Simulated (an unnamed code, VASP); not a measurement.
# GaN in two plane-wave programs

One calculation is typed for both programs; each brings its own data sets. How far apart do they land? The cell is taken from a series of runs on this material, whose earlier steps may have relaxed, scaled, displaced or heated it; both programs get it as it stands.

Calculated with the unnamed code; plane waves, with VASP 6.6.1 beside it; PBE.

## (1) Set-up

The structure is trigonal, space group R3m (No. 160). Conventional cell: a = 3.120 Å, b = 3.120 Å, c = 7.981 Å, α = 90.00°, β = 90.00°, γ = 120.00°. Nearest to N lie 4 Ga at 1.93 to 1.96 Å. Ga has 4 N at 1.93 to 1.96 Å nearest. Farther neighbours and most contacts between anions are not listed.

## (2) the unnamed code: zone-centre phonons, PBE

The unnamed code runs on its PAW soft_1 files.

Second derivatives magnify differences that forces hide, and they need a tight electronic threshold.

input.yaml reads:

```yaml
crystal:
  lattice:
    - [0.065134187, 2.2713158737, 2.2713158737]
    - [2.2713158737, 0.065134187, 2.2713158737]
    - [2.2713158737, 2.2713158737, 0.065134187]
  atoms:
    - { symbol: "N", position: [0.247769707, 0.247769707, 0.247769707] }
    - { symbol: Ga, position: [0.002230293, 0.002230293, 0.002230293] }
kpoints:
  mp_grid: { grid: [16, 16, 16] }
hamiltonian:
  xc: pbe
  pseudopotentials: { kind: paw, paw: { folder: soft_1 } }
scf:
  occupations: { method: fixed }
output:
  eigenvalues: true
phonons:
  method: dfpt
  dielectric: true
  rigid_motions: translations
```

On the command line:

```bash
$ dft run input.yaml --threads 4 --pin off --max-ram 10240MiB --backend cpu --events-out ev --progress --plain --runs-dir out
```

Numbers of over 12 decimals in the logs are rounded to 6 here.

Output:

```text
Engine: dft, aarch64-unknown-linux-gnu
Pseudopotentials: kind: paw
Pseudopotential: N, paw, valence charge 5, recommended cutoff 420 eV (normal), soft_1/N.paw
Pseudopotential: Ga, paw, valence charge 13, recommended cutoff 420 eV (normal), soft_1/Ga.paw
Functional definition: PBE
  parameter kappa = 0.804
  parameter beta = 0.066725
  exchange = pbe_x(kappa = kappa, mu = beta*pi^2/3)
  correlation = pbe_c(beta = beta)
Crystal: 2 atoms, lattice volume = 22.427 Å³
Basis set: ecut = 420 eV, 441 PW (Γ), exchange–correlation on 48×48×48 points (8 copies of the dense FFT grid, shifted against one another)
Bands: 13, of which v1, the nominal top of the filled ones, is band 9 counted from 1 (8 counted from 0)
Symmetry: 6 space group operations
k-points: 1098 of 4096 (irreducible under 2 space group operations, time reversal used)
Non-local potential: N, projectors of the file, l = 0: 2, l = 1: 2, l = 2: 1
Non-local potential: Ga, projectors of the file, l = 0: 2, l = 1: 2, l = 2: 3, l = 3: 1
PAW form: soft (Blöchl's): semilocal exchange-correlation on the pseudo side does not see the compensation charge
PAW one-centre angular grid: N, 110 points (default); XC on 64 Gauss nodes
PAW one-centre angular grid: Ga, 590 points (default); XC on 64 Gauss nodes
Initial density: superposition of atomic densities (chi_scale 0.1, normalization cell, long waves kept (reshape's long-wave potential 0.00 eV rms))
Initial wavefunctions: pseudopotential atomic-orbital guess
Functional: x = pbe(κ = 0.804, μ = 0.219515), c = pbe(β = 0.066725)
SCF iter   1: F=—  HF=-4168.562329 eV  |F-HF|=—  |Δ(HF+E_count)|=         —  Δρ=1.15e-1  dr2=2.60e0  ethr=3.10e-3  ⟨swp⟩=4.0  Hψ=63335  notcnv=0  defer=1525
preconditioner: auto → none  [insulator: Δε(μ)=2.583 eV  Ē_g=19.253 eV  n_scr=8 (ndim 8)  ℏωp=33.3 eV  f_vac=0.000  ε∞_Penn≈4.0]
SCF iter   2: F=—  HF=-4167.981901 eV  |F-HF|=—  |Δ(HF+E_count)|=   5.80e-1  Δρ=6.21e-2  dr2=5.28e-1  ethr=3.10e-3  ⟨swp⟩=2.2  Hψ=37085  notcnv=0  defer=290
SCF iter   3: F=—  HF=-4167.859433 eV  |F-HF|=—  |Δ(HF+E_count)|=   1.22e-1  Δρ=2.05e-2  dr2=4.53e-2  ethr=2.93e-3  ⟨swp⟩=2.0  Hψ=20175  notcnv=0  defer=2192
SCF iter   4: F=—  HF=-4167.858153 eV  |F-HF|=—  |Δ(HF+E_count)|=   1.28e-3  Δρ=8.01e-3  dr2=6.42e-3  ethr=2.52e-4  ⟨swp⟩=2.0  Hψ=28402  notcnv=0  defer=2194
SCF iter   5: F=—  HF=-4167.855274 eV  |F-HF|=—  |Δ(HF+E_count)|=   2.88e-3  Δρ=7.69e-4  dr2=5.81e-5  ethr=3.57e-5  ⟨swp⟩=2.0  Hψ=25949  notcnv=0  defer=2196
SCF iter   6: F=—  HF=-4167.855308 eV  |F-HF|=—  |Δ(HF+E_count)|=   3.47e-5  Δρ=2.23e-4  dr2=5.87e-6  ethr=3.23e-7  ⟨swp⟩=2.0  Hψ=25487  notcnv=0  defer=2184
SCF iter   7: F=—  HF=-4167.855308 eV  |F-HF|=—  |Δ(HF+E_count)|=   9.83e-8  Δρ=2.14e-5  dr2=4.88e-8  ethr=3.26e-8  ⟨swp⟩=2.4  Hψ=20196  notcnv=0
SCF iter   8: F=—  HF=-4167.855308 eV  |F-HF|=—  |Δ(HF+E_count)|=   1.44e-7  Δρ=2.06e-6  dr2=7.29e-10  ethr=2.71e-10  ⟨swp⟩=2.1  Hψ=22098  notcnv=0
SCF iter   9: F=-4167.855308 eV  HF=-4167.855308 eV  |F-HF|=7.28e-12  |Δ(HF+E_count)|=  2.13e-10  Δρ=2.63e-7  dr2=1.35e-11  ethr=1.00e-12  ⟨swp⟩=6.2  Hψ=65873  notcnv=0
SCF 1 converged in 9 iterations: F = -4167.855308 eV  dr2 = 1.35e-11
  greatest PAW one-centre occupation: 0.995 electrons in one spin orbital (limit 2), on the Ga atom at site 1 (counted from 0), in its partial waves of l = 2
NSCF: frozen V_eff on 5 k-points
DFPT response loops at Γ: preconditioner auto → none (the input reference at scf.mixing.eps_inf says where Resta's filter doesn't serve); β = 0.50; Broyden in place of MSR1
── the response to a field inside a basis, on 16×16×16 k-points: an SCF that follows is theirs, and a resumed run solves both again ──
Bands: 10, of which v1, the nominal top of the filled ones, is band 9 counted from 1 (8 counted from 0)
k-points: 408 of 4096 (time reversal used)
Initial density: handed on by an earlier stage of this run
Initial wavefunctions: pseudopotential atomic-orbital guess (no wavefunctions were taken with the density)
Eigensolver: Dense (408 Hₖ)
SCF iter   1: F=—  HF=-4167.856488 eV  |F-HF|=—  |Δ(HF+E_count)|=         —  Δρ=4.35e-4  dr2=1.15e-5  ethr=1.00e-1
preconditioner: auto → none  [insulator: Δε(μ)=1.826 eV  Ē_g=15.319 eV  n_scr=8 (ndim 8)  ℏωp=33.3 eV  f_vac=0.001  ε∞_Penn≈5.7]
SCF iter   2: F=—  HF=-4167.856491 eV  |F-HF|=—  |Δ(HF+E_count)|=   2.65e-6  Δρ=2.89e-4  dr2=6.72e-6  ethr=6.38e-8
SCF iter   3: F=—  HF=-4167.856494 eV  |F-HF|=—  |Δ(HF+E_count)|=   3.33e-6  Δρ=9.69e-5  dr2=2.05e-6  ethr=3.73e-8
SCF iter   4: F=-4167.856493 eV  HF=-4167.856493 eV  |F-HF|=2.91e-8  |Δ(HF+E_count)|=   1.36e-6  Δρ=1.85e-5  dr2=5.32e-8  ethr=1.14e-8
SCF 1 converged in 4 iterations: F = -4167.856493 eV  dr2 = 5.32e-8
DFPT response loops at Γ: mixed as the last ones told, above
SCF converged after 9 iterations
Free energy (F): -4167.855308 eV
Harris-Foulkes:  -4167.855308 eV  (|F-HF|=7.28e-12)
Internal energy: -4167.855308 eV  (E = F + TS)
E sigma→0 (E₀):  -4167.855308 eV
Fermi energy:    10.058936 eV
--- Per-component energies (eV) ---
  E_band       = -0.853937
  E_kinetic    = 241.668318
  E_local      = -1398.193445  (includes V_loc(G=0)·N_el)
  E_nonlocal   = -54.679790
  E_hartree    = 888.852717
  E_xc         = -122.639395
  E_vxc        = -131.365831  (∫ρ·V_xc dr)
  E_paw        = -2124.564754  (= ΣΔE_a)
  E_vpaw       = -435.989385  (= ΣTr[D̂ρ^β])
  E_aug_tail   = 0.000717  (compensation charges beyond the density's cutoff)
  E_ewald      = -1598.299678
  E_smearing   = -0.000000  (= −TS)
  E_closure    = 0.000000  (closes the sum)
  Σ components = -4167.855308   (vs F -4167.855308, Δ=0.00e0)
--- Band table (eV; the first three rows and the last of 1098) ---
  k-point 0: bands = [... 5 lower, -3.2238, 9.7386, 10.0589, 10.0589, 11.7440, 19.8158, 20.7404, 20.7404]
  k-point 1: bands = [... 5 lower, -3.2245, 9.4768, 9.7638, 10.0129, 12.1573, 19.8817, 20.5135, 20.7978]
  k-point 2: bands = [... 5 lower, -3.2255, 8.5042, 9.6105, 9.8853, 12.8611, 19.7947, 20.2718, 20.9264]
  k-point 1097: bands = [... 5 lower, -2.1219, 2.6042, 9.1635, 9.1635, 15.1384, 18.5856, 20.8992, 20.8992]
--- Phonons (Γ-DFPT): 2 representative perturbations + reference, on 1098 of 4096 k-points (Σ response iterations 6) ---
  k mesh reduced under 2 symmetry operations, with k and −k counted as one. Each operation leaves every solved perturbation unchanged. A smaller set is not considered because the run solves the response to a homogeneous field
  ASR residual: 1.290e-4 → 0.000e0 eV/Å²; symmetrization residual: 9.891e-7 eV/Å²
  ASR residual per site (eV/Å²): 1.29e-4 5.22e-5
  Γ frequencies (cm⁻¹): 0.00 0.00 0.00 540.16 558.87 558.87
  ε∞ (high-frequency dielectric tensor):
        5.889839     0.112411     0.112411
        0.112411     5.889839     0.112411
        0.112411     0.112411     5.889839
  ε⁰ (static dielectric tensor: ions relaxed, cell fixed):
       10.266975     0.313541     0.313541
        0.313541    10.266975     0.313541
        0.313541     0.313541    10.266975
  ε⁰ − ε∞ (ionic part):
        4.377136     0.201130     0.201130
        0.201130     4.377136     0.201130
        0.201130     0.201130     4.377136
  softest optical mode at Γ: 540.16 cm⁻¹; the repairs (sum rule, projections) moved no ω² at Γ by more than (1.68 cm⁻¹)²
  Born effective charges Z* (e; rows j = field, columns β = displacement):
    site 0:
        -2.66306   -0.02983   -0.02983
        -0.02983   -2.66306   -0.02983
        -0.02983   -0.02983   -2.66306
    site 1:
         2.66306    0.02983    0.02983
         0.02983    2.66306    0.02983
         0.02983    0.02983    2.66306
  Z* charge neutrality: 3.315e-4 e pre-enforcement
  solved inside a basis spanned on kpoints, on 16×16×16 k-points, its susceptibility summed on 20×20×20: ε∞ is read to err by 1.6e-2, Z* by 1.4e-2 e (field_mesh: kpoints solves on kpoints); Z* is corrected for what the basis lacks
  optical modes at Γ without the LO–TO term, one row a degenerate level:
      ω (cm⁻¹)  modes    IR ((D/Å)²/amu)
        540.16      1            14.6632
        558.87      2            27.4302
  optical modes at Γ + LO–TO along q̂ = [1.0000, 0.0000, 0.0000]:
      ω (cm⁻¹)  modes    IR ((D/Å)²/amu)
        546.37      1            14.3703
        558.87      1            13.7151
        729.48      1            14.0080
  optical modes at Γ + LO–TO along q̂ = [0.0000, 1.0000, 0.0000]:
      ω (cm⁻¹)  modes    IR ((D/Å)²/amu)
        546.37      1            14.3703
        558.87      1            13.7151
        729.48      1            14.0080
  optical modes at Γ + LO–TO along q̂ = [0.0000, 0.0000, 1.0000]:
      ω (cm⁻¹)  modes    IR ((D/Å)²/amu)
        546.37      1            14.3703
        558.87      1            13.7151
        729.48      1            14.0080
```

Elapsed: 50 s, on 4 threads of Arm Neoverse V2, shared host; peak memory 1.4 GiB.

Reading the cycles: dr2 is the Hartree energy of the density residual (eV), the measure of convergence; HF is the Harris–Foulkes estimate of the energy, which meets the free energy F at convergence.

(Part 1 of 2 ends here.)

[Lines on the potential files, build, host, timing and source positions are cut from VASP's logs without a mark.]

[Logs are printed without paths, hosts, clocks, repeated set-up lines and the standing remarks that a program may print on its own settings, such as how far it seeks lower states.]

[Hosts, paths, dates, database ids (printed as entryN), source tags and the programs' standing remarks are cut or masked in the printed files.]

[VASP runs that did not converge can be left out without a line of their own.]
